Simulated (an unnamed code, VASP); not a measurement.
# LaB6: VASP beside the unnamed code, part 3 of 3

Wanted: the spread between two codes on one cell, functional and k mesh. The cell is taken from a series of runs on this material, whose earlier steps may have relaxed, scaled, displaced or heated it; both programs get it as it stands.

VASP 6.6.1 and the unnamed code.

So far: The structure; the unnamed code: zone-centre phonons, LDA; VASP: zone-centre phonons, LDA.

## 3. VASP: zone-centre phonons, LDA (continued)

Level of this step: LDA; plane waves and PAW (La, B) (VASP).

Numbers of over 12 decimals in the logs are rounded to 6 here.

OUTCAR, selected parts (step 3):

```text
ion  position               nearest neighbor table
   1  0.000  0.000  0.000-
   2  0.200  0.500  0.500-   4 1.64   3 1.74   5 1.74   6 1.74   7 1.74
   3  0.500  0.200  0.500-   5 1.64   4 1.74   2 1.74   6 1.74   7 1.74
   4  0.800  0.500  0.500-   2 1.64   3 1.74   5 1.74   6 1.74   7 1.74
   5  0.500  0.800  0.500-   3 1.64   2 1.74   4 1.74   6 1.74   7 1.74
   6  0.500  0.500  0.200-   7 1.64   3 1.74   4 1.74   5 1.74   2 1.74
   7  0.500  0.500  0.800-   6 1.64   3 1.74   4 1.74   5 1.74   2 1.74

  LATTYP: Found a simple cubic cell.
 ALAT       =     4.0997705300

 Subroutine GETGRP returns: Found 48 space group operations
 (whereof 48 operations were pure point group operations)

The static configuration has the point symmetry O_h .

 Found     20 irreducible k-points:

   k-points           NKPTS =     20   k-points in BZ     NKDIM =     20   number of bands    NBANDS=     21

   dimension x,y,z NGX =    30 NGY =   30 NGZ =   30
   dimension x,y,z NGXF=    60 NGYF=   60 NGZF=   60

   ENCUT  =  500.0 eV  36.75 Ry    6.06 a.u.   7.47  7.47  7.47*2*pi/ulx,y,z

   NELECT =      29.0000    total number of electrons

 k-points in reciprocal lattice and weights: Automatic mesh
   0.00000000  0.00000000  0.00000000       0.005
   0.16666667  0.00000000  0.00000000       0.028
   0.33333333  0.00000000  0.00000000       0.028
   0.50000000  0.00000000  0.00000000       0.014
   0.16666667  0.16666667  0.00000000       0.056
   0.33333333  0.16666667  0.00000000       0.111
   0.50000000  0.16666667  0.00000000       0.056
   0.33333333  0.33333333  0.00000000       0.056
   0.50000000  0.33333333  0.00000000       0.056
[...]
0.50000000  0.50000000  0.33333333       0.028
   0.50000000  0.50000000  0.50000000       0.005

 average (electrostatic) potential at core
       1 -95.2273       2 -28.7525       3 -28.7525       4 -28.7525       5 -28.7525
       6 -28.7525       7 -28.7525

  Total       -0.0741060     -0.0741060     -0.0741060      0.0000000      0.0000000      0.0000000
  in kB       -1.7229995     -1.7229995     -1.7229995      0.0000000      0.0000000      0.0000000
  external PRESSURE =      -1.7229995 kB  Pullay stress =       0.0000000 kB

  energy-cutoff  :      500.00
  volume of cell :       68.91
      direct lattice vectors                 reciprocal lattice vectors
     4.099770530  0.000000000  0.000000000     0.243916091  0.000000000  0.000000000
     0.000000000  4.099770530  0.000000000     0.000000000  0.243916091  0.000000000
     0.000000000  0.000000000  4.099770530     0.000000000  0.000000000  0.243916091

 POSITION                                       TOTAL-FORCE (eV/Angst)
 -----------------------------------------------------------------------------------
      0.00000      0.00000      0.00000        -0.000000     -0.000000      0.000000
[...]
2.04989      3.27834      2.04989        -0.000000      0.150406      0.000000
      2.04989      2.04989      0.82143         0.000000      0.000000     -0.150406
      2.04989      2.04989      3.27834        -0.000000     -0.000000      0.150406
 -----------------------------------------------------------------------------------
    total drift:                               -0.000000      0.000000      0.000000

 Eigenvectors and eigenvalues of the dynamical matrix
 ----------------------------------------------------

   1 f  =   39.030063 THz   245.233119 2PiTHz 1301.902766 cm-1   161.415298 meV
             X         Y         Z           dx          dy          dz
      0.000000  0.000000  0.000000    -0.000000    0.000000   -0.000000
      0.821428  2.049885  2.049885    -0.408248    0.000000   -0.000000
      2.049885  0.821428  2.049885    -0.000000   -0.408248    0.000000
      3.278342  2.049885  2.049885     0.408248    0.000000   -0.000000
      2.049885  3.278342  2.049885     0.000000    0.408248   -0.000000
      2.049885  2.049885  0.821428    -0.000000   -0.000000   -0.408248
      2.049885  2.049885  3.278342     0.000000   -0.000000    0.408248

   2 f  =   34.005912 THz   213.665448 2PiTHz 1134.315136 cm-1   140.637089 meV
             X         Y         Z           dx          dy          dz
      0.000000  0.000000  0.000000    -0.000000    0.000000   -0.000000
      0.821428  2.049885  2.049885    -0.288675    0.000000   -0.000000
      2.049885  0.821428  2.049885    -0.000000   -0.288675   -0.000000
      3.278342  2.049885  2.049885     0.288675   -0.000000   -0.000000
      2.049885  3.278342  2.049885     0.000000    0.288675   -0.000000
      2.049885  2.049885  0.821428    -0.000000   -0.000000    0.577350
      2.049885  2.049885  3.278342     0.000000   -0.000000   -0.577350

   3 f  =   34.005912 THz   213.665448 2PiTHz 1134.315136 cm-1   140.637089 meV
             X         Y         Z           dx          dy          dz
      0.000000  0.000000  0.000000    -0.000000    0.000000   -0.000000
      0.821428  2.049885  2.049885     0.500000    0.000000   -0.000000
      2.049885  0.821428  2.049885     0.000000   -0.500000   -0.000000
      3.278342  2.049885  2.049885    -0.500000   -0.000000   -0.000000
      2.049885  3.278342  2.049885    -0.000000    0.500000    0.000000
      2.049885  2.049885  0.821428     0.000000   -0.000000   -0.000000
      2.049885  2.049885  3.278342    -0.000000    0.000000    0.000000

   4 f  =   26.287673 THz   165.170322 2PiTHz  876.862390 cm-1   108.717032 meV
             X         Y         Z           dx          dy          dz
      0.000000  0.000000  0.000000    -0.001983   -0.005579   -0.007186
      0.821428  2.049885  2.049885    -0.121751    0.176328    0.227121
      2.049885  0.821428  2.049885     0.062681   -0.342497    0.227121
      3.278342  2.049885  2.049885    -0.121751    0.176328    0.227121
      2.049885  3.278342  2.049885     0.062681   -0.342497    0.227121
      2.049885  2.049885  0.821428     0.062681    0.176328   -0.441157
      2.049885  2.049885  3.278342     0.062681    0.176328   -0.441157

   5 f  =   26.287673 THz   165.170322 2PiTHz  876.862390 cm-1   108.717032 meV
             X         Y         Z           dx          dy          dz
      0.000000  0.000000  0.000000     0.002407    0.006771   -0.005921
      0.821428  2.049885  2.049885     0.147764   -0.214002    0.187138
      2.049885  0.821428  2.049885    -0.076074    0.415674    0.187138
      3.278342  2.049885  2.049885     0.147764   -0.214002    0.187138
      2.049885  3.278342  2.049885    -0.076074    0.415674    0.187138
      2.049885  2.049885  0.821428    -0.076074   -0.214002   -0.363494
      2.049885  2.049885  3.278342    -0.076074   -0.214002   -0.363494

   6 f  =   26.287673 THz   165.170322 2PiTHz  876.862390 cm-1   108.717032 meV
             X         Y         Z           dx          dy          dz
      0.000000  0.000000  0.000000     0.008773   -0.003119   -0.000000
      0.821428  2.049885  2.049885     0.538600    0.098570    0.000000
      2.049885  0.821428  2.049885    -0.277288   -0.191462   -0.000000
      3.278342  2.049885  2.049885     0.538600    0.098570   -0.000000
      2.049885  3.278342  2.049885    -0.277288   -0.191462    0.000000
      2.049885  2.049885  0.821428    -0.277288    0.098570   -0.000000
      2.049885  2.049885  3.278342    -0.277288    0.098570   -0.000000

   7 f  =   21.541557 THz   135.349592 2PiTHz  718.548983 cm-1    89.088680 meV
             X         Y         Z           dx          dy          dz
      0.000000  0.000000  0.000000     0.000000    0.000000    0.000000
      0.821428  2.049885  2.049885     0.000000   -0.111196   -0.486952
      2.049885  0.821428  2.049885    -0.111196   -0.000000   -0.022644
      3.278342  2.049885  2.049885    -0.000000    0.111196    0.486952
      2.049885  3.278342  2.049885     0.111196    0.000000    0.022644
      2.049885  2.049885  0.821428    -0.486952   -0.022644    0.000000
      2.049885  2.049885  3.278342     0.486952    0.022644   -0.000000

   8 f  =   21.541557 THz   135.349592 2PiTHz  718.548983 cm-1    89.088680 meV
             X         Y         Z           dx          dy          dz
      0.000000  0.000000  0.000000    -0.000000   -0.000000    0.000000
      0.821428  2.049885  2.049885    -0.000000    0.277839   -0.044224
      2.049885  0.821428  2.049885     0.277839    0.000000   -0.413340
      3.278342  2.049885  2.049885     0.000000   -0.277839    0.044224
      2.049885  3.278342  2.049885    -0.277839    0.000000    0.413340
      2.049885  2.049885  0.821428    -0.044224   -0.413340    0.000000
      2.049885  2.049885  3.278342     0.044224    0.413340    0.000000

   9 f  =   21.541557 THz   135.349592 2PiTHz  718.548983 cm-1    89.088680 meV
             X         Y         Z           dx          dy          dz
      0.000000  0.000000  0.000000    -0.000000    0.000000   -0.000000
      0.821428  2.049885  2.049885     0.000000    0.400551   -0.104506
      2.049885  0.821428  2.049885     0.400551   -0.000000    0.280423
      3.278342  2.049885  2.049885     0.000000   -0.400551    0.104506
      2.049885  3.278342  2.049885    -0.400551   -0.000000   -0.280423
      2.049885  2.049885  0.821428    -0.104506    0.280423   -0.000000
      2.049885  2.049885  3.278342     0.104506   -0.280423   -0.000000

  10 f  =   17.281743 THz   108.584393 2PiTHz  576.456895 cm-1    71.471514 meV
             X         Y         Z           dx          dy          dz
      0.000000  0.000000  0.000000     0.000000    0.000000    0.000000
      0.821428  2.049885  2.049885    -0.000000   -0.253885   -0.214221
      2.049885  0.821428  2.049885     0.253885    0.000000    0.373700
      3.278342  2.049885  2.049885     0.000000    0.253885    0.214221
      2.049885  3.278342  2.049885    -0.253885   -0.000000   -0.373700
      2.049885  2.049885  0.821428     0.214221   -0.373700    0.000000
      2.049885  2.049885  3.278342    -0.214221    0.373700    0.000000

  11 f  =   17.281743 THz   108.584393 2PiTHz  576.456895 cm-1    71.471514 meV
             X         Y         Z           dx          dy          dz
      0.000000  0.000000  0.000000     0.000000   -0.000000    0.000000
      0.821428  2.049885  2.049885    -0.000000    0.073855   -0.449007
      2.049885  0.821428  2.049885    -0.073855    0.000000   -0.207214
      3.278342  2.049885  2.049885     0.000000   -0.073855    0.449007
      2.049885  3.278342  2.049885     0.073855   -0.000000    0.207214
      2.049885  2.049885  0.821428     0.449007    0.207214   -0.000000
      2.049885  2.049885  3.278342    -0.449007   -0.207214   -0.000000

  12 f  =   17.281743 THz   108.584393 2PiTHz  576.456895 cm-1    71.471514 meV
             X         Y         Z           dx          dy          dz
      0.000000  0.000000  0.000000     0.000000    0.000000    0.000000
      0.821428  2.049885  2.049885    -0.000000    0.424367   -0.050018
      2.049885  0.821428  2.049885    -0.424367    0.000000    0.259635
      3.278342  2.049885  2.049885    -0.000000   -0.424367    0.050018
    [... 91 further lines ...]
      2.049885  2.049885  0.821428     0.100671    0.204852    0.002772
      2.049885  2.049885  3.278342     0.100671    0.204852    0.002772

 ELASTIC MODULI CONTR FROM IONIC RELAXATION (kBar)
 Direction    XX          YY          ZZ          XY          YZ          ZX
 --------------------------------------------------------------------------------
 XX         -44.0384    -30.3773    -30.3773      0.0000      0.0000      0.0000
 YY         -30.3773    -44.0384    -30.3773     -0.0000      0.0000      0.0000
 ZZ         -30.3773    -30.3773    -44.0384      0.0000     -0.0000      0.0000
 XY           0.0000     -0.0000      0.0000   -521.5014      0.0000     -0.0000
 YZ           0.0000      0.0000     -0.0000      0.0000   -521.5014      0.0000
 ZX           0.0000      0.0000      0.0000     -0.0000      0.0000   -521.5014
 --------------------------------------------------------------------------------
```

## 4. Differences

Known differences besides the potentials themselves: the cutoff is 260 eV in the unnamed code and 500 eV in VASP; VASP's log shows a relativistic correction to its local exchange, the unnamed code's none; the unnamed code's log warns that its cutoff lies below the recommended one. Total energies have different zeros and are not compared.

Compared:

| quantity | unnamed code | VASP | difference |
| --- | --- | --- | --- |
| optical mode 1 to 3 (cm⁻¹) | 175.7 | 190.9 | -7.96 % |
| optical mode 4 to 6 (cm⁻¹) | 540.4 | 533.1 | +1.37 % |
| optical mode 7 to 9 (cm⁻¹) | 568.8 | 576.5 | -1.34 % |
| optical mode 10 to 12 (cm⁻¹) | 730.4 | 718.5 | +1.65 % |
| optical mode 13 to 15 (cm⁻¹) | 894.5 | 876.9 | +2.01 % |
| optical mode 16 to 17 (cm⁻¹) | 1161.4 | 1134.3 | +2.39 % |
| optical mode 18 (cm⁻¹) | 1341.1 | 1301.9 | +3.01 % |

Modes are paired by rising frequency, not by their patterns, so a pair may set unlike modes beside each other; they are those without the splitting of longitudinal modes.

## 5. Results

| Property | Result |
| --- | --- |
| r.m.s. difference of the optical zone-centre modes, each program's sorted by frequency (zone-centre phonons, LDA) | 17 cm⁻¹ |
| difference in optical mode 1 to 3 (zone-centre phonons, LDA) | -8.0 % |

The r.m.s. difference of the optical zone-centre modes, each program's sorted by frequency is 17 cm⁻¹ (zone-centre phonons, LDA). Among the rows given in per cent, the largest difference of the zone-centre phonons, LDA pair is in optical mode 1 to 3, -8.0 %. What causes the difference of the zone-centre phonons, LDA pair stays open here; the unnamed code's own log doubts the convergence of this run. Such differences can come from data sets, numerical settings and the points named under the comparisons, not from the functional's error against experiment.

Run times and hardware (DFPT phonons, LDA, LaB6, 7 atoms, k-mesh 6×6×6), on shared hosts:

| program | cutoff | hardware | wall time |
| --- | --- | --- | --- |
| VASP | 500 eV | 2 MPI ranks of Intel Xeon 6975P-C (Granite Rapids) | not given |
| unnamed code | 260 eV | 8 threads of Intel Xeon Platinum 8488C (Sapphire Rapids) | 4.5 s |

[Lines on the potential files, build, host, timing and source positions are cut from VASP's logs without a mark.]

[Logs are printed without paths, hosts, clocks, repeated set-up lines and the standing remarks that a program may print on its own settings, such as how far it seeks lower states.]

[Hosts, paths, dates, database ids (printed as entryN), source tags and the programs' standing remarks are cut or masked in the printed files.]

[VASP runs that did not converge can be left out without a line of their own.]
